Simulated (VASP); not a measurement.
These are PBEsol GGA, VASP's PBE PAW potentials (set 64) (plane waves; VASP) values and carry that method's errors. For the first row: Numerical set-up: 520 eV cut-off, 8×8×8 Γ-centred mesh, Gaussian smearing of 0.050 eV, potentials Ga_d P.

```csv
system,energy (eV/atom)
GaP (zinc blende),-4.9606
Ga atom,-0.2877
P atom,-1.8565
```

Atoms are spin-polarised in a large box without symmetry, with the spin fixed by Hund's rule, and may not be in the lowest state of each functional; no zero-point energy is added.

What is the cohesive energy per atom of GaP?

The references average (1×(-0.2877) + 1×(-1.8565))/2 = -1.0721 eV, so the cohesive energy is -1.0721 − (-4.9606) = 3.889 eV/atom. Measured: 3.610 eV/atom at 0 K (as given by Daniel Mejia-Rodriguez et al., Physical Review B (2018), arXiv:1807.09216; static lattice: zero-point vibration energy added).
